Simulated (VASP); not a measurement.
# BW3C3 in VASP: single point with PBEsol

Aim: the single point of BW3C3 with PBEsol.

Program: VASP 6.6.1. These are calculated values, not measurements. Logs are shortened: lines on timing, memory, paths and dates and some standing lists are left out, and cuts for length are marked.

## 1. The cell of the first run

The cell holds a slab with vacuum, 7 atoms: a = 2.898 Å, b = 2.898 Å, c = 26.069 Å, α = 90.00°, β = 90.00°, γ = 120.00°.

## 2. Single point, PBEsol

Contents of INCAR:

```
PREC = Accurate
ENCUT = 520
EDIFF = 1E-6
ISMEAR = 0
SIGMA = 0.1
LREAL = False
LASPH = True
NELM = 80
ALGO = Normal
ISIF = 2
LWAVE = False
LCHARG = False
LDIPOL = True
IDIPOL = 3
DIPOL = 0.5 0.5 0.491
GGA = PS
NBANDS = 38
```

Contents of KPOINTS:

```
Automatic mesh
0
Gamma
  12 12 1
```

Contents of POSCAR:

```
BW3C3
1.0
    2.8984136656      0.0000000000      0.0000000000
   -1.4492068328      2.5100998651      0.0000000000
    0.0000000000      0.0000000000     26.0690297653
C W B
3 3 1
Direct
    0.6666666667      0.3333333333      0.3260573975
    0.6666666667      0.3333333333      0.4345237245
    0.6666666667      0.3333333333      0.5438983038
    0.0000000000      0.0000000000      0.3802905610
    0.0000000000      0.0000000000      0.4885335658
    0.0000000000      0.0000000000      0.5957337729
    0.0000000000      0.2500000000      0.6702108571
```

Potentials or basis: VASP PAW PBE potentials, release 64 (C, W_sv, B).

Command:

```bash
$ cat potpaw_PBE.64/C/POTCAR potpaw_PBE.64/W_sv/POTCAR potpaw_PBE.64/B/POTCAR > POTCAR
$ mpirun -np 1 vasp_std > vasp.out
```

OUTCAR:

```text
PREC = Accurate
   ENCUT = 520
   EDIFF = 1E-6
   ISMEAR = 0
   LREAL = False
   LASPH = True
   NELM = 80
   ISIF = 2
   GGA = PS

 ion  position               nearest neighbor table
   1  0.667  0.333  0.326-   4 2.19   4 2.19   4 2.19
   2  0.667  0.333  0.435-   5 2.19   5 2.19   5 2.19   4 2.19   4 2.19   4 2.19
   3  0.667  0.333  0.544-   6 2.15   6 2.15   6 2.15   5 2.21   5 2.21   5 2.21
   4  0.000  0.000  0.380-   2 2.19   1 2.19   2 2.19   1 2.19   2 2.19   1 2.19   5 2.82
   5  0.000  0.000  0.489-   2 2.19   2 2.19   2 2.19   3 2.21   3 2.21   3 2.21   6 2.79   4 2.82

   6  0.000  0.000  0.596-   7 2.07   3 2.15   3 2.15   3 2.15   5 2.79
   7  0.000  0.250  0.670-   6 2.07

  LATTYP: Found a hexagonal cell.
 ALAT       =     2.8984136656
 C/A-ratio  =     8.9942405650

  Lattice vectors:

 A1 = (   2.8984136656,   0.0000000000,   0.0000000000)
 A2 = (  -1.4492068328,   2.5100998651,   0.0000000000)
 A3 = (   0.0000000000,   0.0000000000,  26.0690297653)

Analysis of symmetry for initial positions (statically):
=====================================================================
 Subroutine PRICEL returns:
 Original cell was already a primitive cell.

 Routine SETGRP: Setting up the symmetry group for a
 hexagonal supercell.

 Subroutine GETGRP returns: Found  1 space group operations
 (whereof  1 operations were pure point group operations)
 out of a pool of 24 trial point group operations.

The static configuration has the point symmetry C_1 .

Analysis of symmetry for dynamics (positions and initial velocities):
=====================================================================
 Subroutine PRICEL returns:
 Original cell was already a primitive cell.

 Routine SETGRP: Setting up the symmetry group for a
 hexagonal supercell.

 Subroutine GETGRP returns: Found  1 space group operations
 (whereof  1 operations were pure point group operations)
 out of a pool of 24 trial point group operations.

The dynamic configuration has the point symmetry C_1 .

 Subroutine INISYM returns: Found  1 space group operations
 (whereof  1 operations are pure point group operations),
 and found     1 'primitive' translations

----------------------------------------------------------------------------------------

                                     Primitive cell

  volume of cell :     189.6602

  direct lattice vectors                    reciprocal lattice vectors
     2.898413666  0.000000000  0.000000000     0.345016314  0.199195262  0.000000000
    -1.449206833  2.510099865  0.000000000     0.000000000  0.398390524  0.000000000
     0.000000000  0.000000000 26.069029765     0.000000000  0.000000000  0.038359694

  length of vectors
     2.898413666  2.898413666 26.069029765     0.398390524  0.398390524  0.038359694

  position of ions in fractional coordinates (direct lattice)
     0.666666667  0.333333333  0.326057398
     0.666666667  0.333333333  0.434523724
     0.666666667  0.333333333  0.543898304
     0.000000000  0.000000000  0.380290561
     0.000000000  0.000000000  0.488533566
     0.000000000  0.000000000  0.595733773
     1.000000000  0.250000000  0.670210857

  ion indices of the primitive-cell ions
   primitive index   ion index
                 1           1
                 2           2
                 3           3
                 4           4
                 5           5
                 6           6
                 7           7

----------------------------------------------------------------------------------------

 KPOINTS: Automatic mesh

Automatic generation of k-mesh.
 Grid dimensions read from file:
 generate k-points for:   12   12    1

 Generating k-lattice:

  Cartesian coordinates                     Fractional coordinates (reciprocal lattice)
     0.028751360  0.016599605  0.000000000     0.083333333 -0.000000000  0.000000000
     0.000000000  0.033199210  0.000000000     0.000000000  0.083333333  0.000000000
     0.000000000  0.000000000  0.038359694     0.000000000  0.000000000  1.000000000

  Length of vectors
     0.033199210  0.033199210  0.038359694

  Shift w.r.t. Gamma in fractional coordinates (k-lattice)
     0.000000000  0.000000000  0.000000000

 Subroutine IBZKPT returns following result:
 ===========================================

 Found     74 irreducible k-points:

 Following reciprocal coordinates:
            Coordinates               Weight
  0.000000  0.000000  0.000000      1.000000
  0.083333  0.000000  0.000000      2.000000
  0.000000  0.083333  0.000000      2.000000
 -0.083333  0.083333  0.000000      2.000000
  0.166667  0.000000  0.000000      2.000000
  0.000000  0.166667  0.000000      2.000000
[... 16 lines left out ...]
  0.166667  0.083333  0.000000      2.000000
 -0.083333  0.250000  0.000000      2.000000
 [... further k-points ...]
   k-points           NKPTS =     74   k-points in BZ     NKDIM =     74   number of bands    NBANDS=     38
   number of dos      NEDOS =    301   number of ions     NIONS =      7
   total plane-waves  NPLWV = 112896
   dimension x,y,z NGX =    24 NGY =   24 NGZ =  196
   dimension x,y,z NGXF=    48 NGYF=   48 NGZF=  392
   ions per type =               3   3   1
   NGX,Y,Z   is equivalent  to a cutoff of  13.77, 13.77, 12.50 a.u.
   NGXF,Y,Z  is equivalent  to a cutoff of  27.53, 27.53, 25.00 a.u.
 SYSTEM =  unknown system
   PREC   = accura    normal or accurate (medium, high low for compatibility)
   ISTART =      0    job   : 0-new  1-cont  2-samecut
   ICHARG =      2    charge: 1-file 2-atom 10-const
   ISPIN  =      1    spin polarized calculation?
   LNONCOLLINEAR =      F non collinear calculations
   LSORBIT =      F    spin-orbit coupling
   LASPH  =      T    aspherical Exc in radial PAW
   ENCUT  =  520.0 eV  38.22 Ry    6.18 a.u.   5.39  5.39 48.47*2*pi/ulx,y,z
   NELM   =     80;   NELMIN=  2; NELMDL= -5     # of ELM steps
   EDIFF  = 0.1E-05   stopping-criterion for ELM
   LREAL  =      F    real-space projection
   EDIFFG = 0.1E-04   stopping-criterion for IOM
   NSW    =      0    number of steps for IOM
   IBRION =     -1    ionic relax: 0-MD 1-quasi-New 2-CG
   NFREE  =      0    steps in history (QN), initial steepest desc. (CG)
   ISIF   =      2    stress and relaxation
   ISYM   =      2    0-nonsym 1-usesym 2-fastsym
   POTIM  = 0.5000    time-step for ionic-motion
   TEBEG  =    0.0;   TEEND  =   0.0 temperature during run
   PSTRESS=    0.0 pullay stress
   NELECT =      57.0000    total number of electrons
   NUPDOWN=      -1.0000    fix difference up-down
   EMIN   =  10.00;   EMAX   =-10.00  energy-range for DOS
   EFERMI =   0.00;   METHOD = LEGACY
   ISMEAR =     0;   SIGMA  =   0.10  broadening in eV -4-tet -1-fermi 0-gaus
   EFERMI_NEDOS =   21; number of points for ismear=-14 and -15
   IALGO  =     38    algorithm
   IMIX   =      4    mixing-type and parameters
     AMIX     =   0.40;   BMIX     =  1.00
     AMIX_MAG =   1.60;   BMIX_MAG =  1.00
  volume/ion in A,a.u.               =      27.09       182.84
  Fermi-wavevector in a.u.,A,eV,Ry     =   1.096582  2.072239 16.360892  1.202492
  Thomas-Fermi vector in A             =   2.232926
   LORBIT       =      0    0 simple, 1 ext, 2 COOP (PROOUT), +10 PAW based schemes
   GGA     = PS    functional components
   LHFCALC =     F    Hartree Fock is set to
   AEXX    =    0.0000 exact exchange contribution
   IVDW    =     0    specifies the selected vdW correction
   LEPSILON=     F    determine dielectric tensor
   LRPA    =     F    only Hartree local field effects (RPA)
 non-spin polarized calculation
 Gauss-broadening in eV      SIGMA  =   0.10
  energy-cutoff  :      520.00
  volume of cell :      189.66
 maximum number of plane-waves:      5197
 NGX is ok and might be reduce to    24
   NGX = 11   NGY = 11   NGZ = 97

 dipolmoment           0.000000      0.000000      0.125801 electrons x Angstroem

 number of electron      57.0000002 magnetization

 dipolmoment           0.000000      0.000000     -0.033020 electrons x Angstroem

 Free energy of the ion-electron system (eV)
  ---------------------------------------------------
  ext. energy  EPLUGINS =         0.00000000
  ---------------------------------------------------
  free energy    TOTEN  =       -70.75004894 eV

  energy without entropy =      -70.73104081  energy(sigma->0) =      -70.74054487

 E-fermi :   0.2436     XC(G=0):  -5.9732

 val. band max:        0.2352760381   @ k =  -0.0833   0.1667   0.0000
 cond. band min:       0.2453965783   @ k =  -0.1667   0.0833   0.0000
 fundamental gap:      0.0101205402
 Fermi energy:         0.2435824729

 k-point     1 :       0.0000    0.0000    0.0000
  band No.  band energies     occupation
      1     -73.7985      2.00000
      2     -73.7428      2.00000
      3     -73.4221      2.00000
      4     -38.4084      2.00000
      5     -38.0132      2.00000
      6     -37.6974      2.00000
[... 30 lines left out ...]
     37       5.1512      0.00000
     38       5.3219      0.00000

 k-point     2 :       0.0833    0.0000    0.0000
  band No.  band energies     occupation
      1     -73.7945      2.00000
      2     -73.7388      2.00000
      3     -73.4180      2.00000
      4     -38.3978      2.00000
      5     -38.0046      2.00000
      6     -37.7534      2.00000
[... 30 lines left out ...]
     37       5.3365      0.00000
     38       5.4738      0.00000
[... 859 lines left out ...]
     37       5.1730      0.00000
     38       5.4146      0.00000

 k-point    24 :      -0.0833    0.2500    0.0000
  band No.  band energies     occupation
      1     -73.7741      2.00000
      2     -73.7183      2.00000
      3     -73.3973      2.00000
      4     -38.3438      2.00000
      5     -38.0276      2.00000
      6     -37.9591      2.00000
[... 30 lines left out ...]
     37       4.9395      0.00000
     38       5.4041      0.00000

 [... further k-points ...]

------------------------ aborting loop because EDIFF is reached ----------------------------------------

 vacuum level on the upper side and lower side of the slab       (xc-potential included)        -0.634         0.199

  FORCE on cell =-STRESS in cart. coord.  units (eV):
  Direction    XX          YY          ZZ          XY          YZ          ZX
  --------------------------------------------------------------------------------------
  -------------------------------------------------------------------------------------
  Total       -2.6376395     -2.5024147     -3.3454290      0.1623374      2.3233649     -1.0091281
  in kB      -22.2817753    -21.1394471    -28.2609117      1.3713644     19.6269025     -8.5247301
  external PRESSURE =     -23.8940447 kB  Pullay stress =       0.0000000 kB

 VOLUME and BASIS-vectors are now :
 -----------------------------------------------------------------------------
  energy-cutoff  :      520.00
  volume of cell :      189.66
      direct lattice vectors                 reciprocal lattice vectors
     2.898413666  0.000000000  0.000000000     0.345016314  0.199195262  0.000000000
    -1.449206833  2.510099865  0.000000000     0.000000000  0.398390524  0.000000000
     0.000000000  0.000000000 26.069029765     0.000000000  0.000000000  0.038359694

 POSITION                                       TOTAL-FORCE (eV/Angst)
 -----------------------------------------------------------------------------------
      1.44921      0.83670      8.50000        -0.001128     -0.005028      4.823178
      1.44921      0.83670     11.32761        -0.014357      0.023208      1.149673
      1.44921      0.83670     14.17890        -0.037876     -0.290347     -0.264200
      0.00000      0.00000      9.91381         0.019195      0.003416     -5.941594
      0.00000      0.00000     12.73560        -0.057595     -0.000182     -0.593325
      0.00000      0.00000     15.53020         0.700534     -0.767372      0.796327
     -0.36230      0.62752     17.47175        -0.608773      1.036305      0.029942
 -----------------------------------------------------------------------------------
    total drift:                               -0.000020      0.000016      0.000423

  FREE ENERGIE OF THE ION-ELECTRON SYSTEM (eV)
  ---------------------------------------------------
  free  energy   TOTEN  =       -70.7500489359 eV

  energy  without entropy=      -70.7310408092  energy(sigma->0) =      -70.74054487

 vacuum level on the upper side and lower side of the slab         5.543         6.410
```

Wall time 21 min (1 thread of Intel Xeon Platinum 8259CL at 2.50GHz (Skylake/Cascade Lake), shared host); peak memory 0.63 GiB.

Results:

| Property | Result |
| --- | --- |
| Free energy | -70.7500 eV |
| Largest force | 5.942 eV/Å |
| Band gap on the k mesh | zero (an odd number of electrons rules out a gap without spin polarisation) |

Forces in eV/Å, atoms in the order of the input:
```
C   -0.001 -0.005  4.823
C   -0.014  0.023  1.150
C   -0.038 -0.290 -0.264
W    0.019  0.003 -5.942
W   -0.058  0.000 -0.593
W    0.701 -0.767  0.796
B   -0.609  1.036  0.030
```

Caveat: the PAW data sets were made with another functional, which shifts forces and pressure a little; spin-orbit coupling is left out, which moves the levels of the heavy elements.
